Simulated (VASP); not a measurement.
## MnS: electronic free energy of the static lattice less the lowest against volume, fitted and tested on a withheld row

The database entry behind the starting cell differs from later determinations by our own check (an axis about 0.2 % short against later determinations), so it need not match the best structure at ambient conditions.

System: MnS, 2 Mn and 2 S in the cell, space group R-3m. From the study “A VASP study of MnS (PBE + D3(BJ) + U): structure first, properties next”.

Method: PBE with D3(BJ), DFT+U (Mn d 3 eV), spin-polarised from an antiferromagnetic start; plane waves and PAW (Mn_pv, S) (VASP 6.6.1). Settings shared by all rows: PAW datasets (Mn_pv, S), PAW release PBE 64, 8×8×8 k-mesh, ENCUT 400 eV, ISMEAR 0, SIGMA 0.05 eV, starting moments 4.426 -4.426 0 0 μB. Of 3 collinear starts at PBE + D3(BJ) + U, the lowest ends antiferromagnetic, q = (0, 0, 1/2); experiment finds antiferromagnetic order below 150 K (arxiv:1108.4537), whose pattern may be longer, canted or incommensurate, which these cells can't show. Semilocal functionals usually underestimate gaps. Only a few collinear orders were tried, on the cell as listed. No search among competing phases was made, and a listed structure need not be the one stable at ambient conditions. All values are for a static lattice at zero temperature.

Each row is one run; the cell is scaled evenly and the fractional positions agree within 0.0002.

Results; the value marked ? is withheld:

```
volume (Å³/atom)  electronic free energy of the static lattice less the lowest (meV/atom)
          16.044                                                                    21.73
          16.386                                                                        ?
          16.727                                                                     3.05
          17.068                                                                     0.00
           17.41                                                                     0.59
          17.751                                                                     4.49
          18.093                                                                    11.44
```

**Question.** What electronic free energy of the static lattice less the lowest should the row at volume = 16.386 Å³/atom hold? Fit a suitable law to the other rows.

**Law.** Energy against volume follows the Birch–Murnaghan form, which is a polynomial in the Eulerian strain: third order, a cubic in t = (V/17.068)^(−2/3) − 1. In symbols, E = c0 + c1 t + c2 t² + c3 t³, with electronic free energy of the static lattice less the lowest in meV/atom.

**Fit.** Least squares on 6 rows gives c0 = -0.0076453, c1 = 88.453, c2 = 10174.6 and c3 = -394.739.

```
volume (Å³/atom)          t  computed     fit  computed − fit
          16.044   0.042109     21.73  21.729           0.001
          16.727   0.013545      3.05   3.056          -0.006
          17.068          0      0.00  -0.008           0.008
           17.41  -0.013139      0.59   0.588           0.002
          17.751  -0.025819      4.49   4.498          -0.008
          18.093  -0.038134     11.44  11.437           0.003
```

The slope vanishes at t = -0.004346, so the minimum lies at V = 17.068 × (1 + t)^(−3/2) = 17.18 Å³/atom. There B = V d²E/dV² = (4/9)(1 + t)² (d²E/dt²) / V = 83.7 GPa.

Shape and fractional positions are held, so this modulus can lie above that of a cell free to relax.

**Prediction.** At volume = 16.386 Å³/atom, t = 0.027558, so the law predicts 10.149 meV/atom. The computed value is 10.16 meV/atom, 0.011 above the prediction. The row lies between fitted rows, so this is an interpolation. The miss is 2.1 times the rms residual of the fit, 0.005.

Wall times in the study that this comes from, which may hold more runs than are used here (VASP, SCF, PBE+U+D3(BJ), spin-polarised, MnS, 4 atoms, k-mesh 8×8×8, cutoff 400 eV): 7 runs, 24 to 40 s each, on 4 MPI ranks of Intel Xeon Platinum 8559C (Emerald Rapids), shared host.

[Lines on the potential files, build, host, timing and source positions are cut from VASP's logs without a mark.]

[Logs are printed without paths, hosts, clocks, repeated set-up lines and the standing remarks that a program may print on its own settings, such as how far it seeks lower states.]

[Hosts, paths, dates, database ids (printed as entryN), source tags and the programs' standing remarks are cut or masked in the printed files.]

[A measured line is paired with the nearest computed mode of its activity, which favours agreement.]

[In band tables of VASP the shares of atoms and orbitals are scaled to a sum of 1 inside the atoms' spheres.]
